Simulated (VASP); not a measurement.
The system is Be3Pd.

```
CELL_PARAMETERS angstrom
-0.01895 -3.32858 -0.01969
-3.33715 -0.01895 0.00634
0.01376 -0.04272 -7.15029
ATOMIC_POSITIONS crystal
Be 0.00150 0.50116 0.25057
Be 0.50020 0.00449 0.74916
Be 0.50262 0.99932 0.25040
Be 0.00012 0.49829 0.75143
Be 0.50092 0.50063 0.99786
Be 0.99785 0.99985 0.49998
Pd 0.49633 0.50020 0.50190
Pd 0.00046 0.99608 0.99870
```

The cell comes from a database or a generator and needn't be the stable form of this composition.

The cell isn't the ideal one: cell sheared at random, sigma 0.01, atoms nudged by 0.01 Å.

```yaml
Program: VASP 6.6.1
Task: relaxation of cell and atoms
Functional: PBE
Potentials_or_basis: VASP PAW PBE potentials, release 64 (Be, Pd)
Cutoff: 600 eV
k_mesh: 8 × 8 × 4
Occupations: methfessel-paxton, width 0.2 eV
Spin: no spin polarisation
```

At the start: pressure -0.0 GPa; volume 9.93 Å³/atom.

Question: How do energy, volume and symmetry change on relaxing?

Answer: Over 10 steps the energy falls by 2.2 meV/atom and the volume is 9.91 Å³/atom (-0.1 %); space group I4/mmm (No. 139, to 0.05 Å).

Step by step:
```csv
step,energy change (eV),largest force (eV/Å),pressure (GPa),volume (Å³)
1,0.0000,0.2172,-0.05,79.42
2,-0.0141,0.0861,-0.05,79.38
3,-0.0157,0.0639,-0.01,79.36
4,-0.0157,0.0633,0.00,79.36
5,-0.0169,0.0349,0.00,79.36
6,-0.0172,0.0234,0.02,79.35
7,-0.0174,0.0152,-0.02,79.37
8,-0.0174,0.0135,-0.04,79.38
9,-0.0174,0.0106,0.00,79.35
10,-0.0174,0.0081,0.07,79.31
```

Final structure:
```yaml
crystal:
  lattice:
    - [0.00013, -3.31506, -0.00005]
    - [-3.32176, 0.00018, -0.00009]
    - [-0.00009, -0.00030, -7.20262]
  atoms:
    - { symbol: Be, position: [0.99998, 0.49989, 0.25011] }
    - { symbol: Be, position: [0.49988, 0.99992, 0.75015] }
    - { symbol: Be, position: [0.50006, 0.00003, 0.25026] }
    - { symbol: Be, position: [0.99998, 0.50012, 0.75022] }
    - { symbol: Be, position: [0.50032, 0.49995, 0.99903] }
    - { symbol: Be, position: [0.99980, 0.00012, 0.49943] }
    - { symbol: Pd, position: [0.49981, 0.50006, 0.50043] }
    - { symbol: Pd, position: [0.00017, 0.99991, 0.00039] }
```

The PBE cell relaxation behind this (8 atoms in its input) took 18 min on one MPI rank of Intel Xeon Platinum 8488C (Sapphire Rapids). The command was `mpirun -np 1 vasp_std > vasp.out`. The host was shared with other jobs.
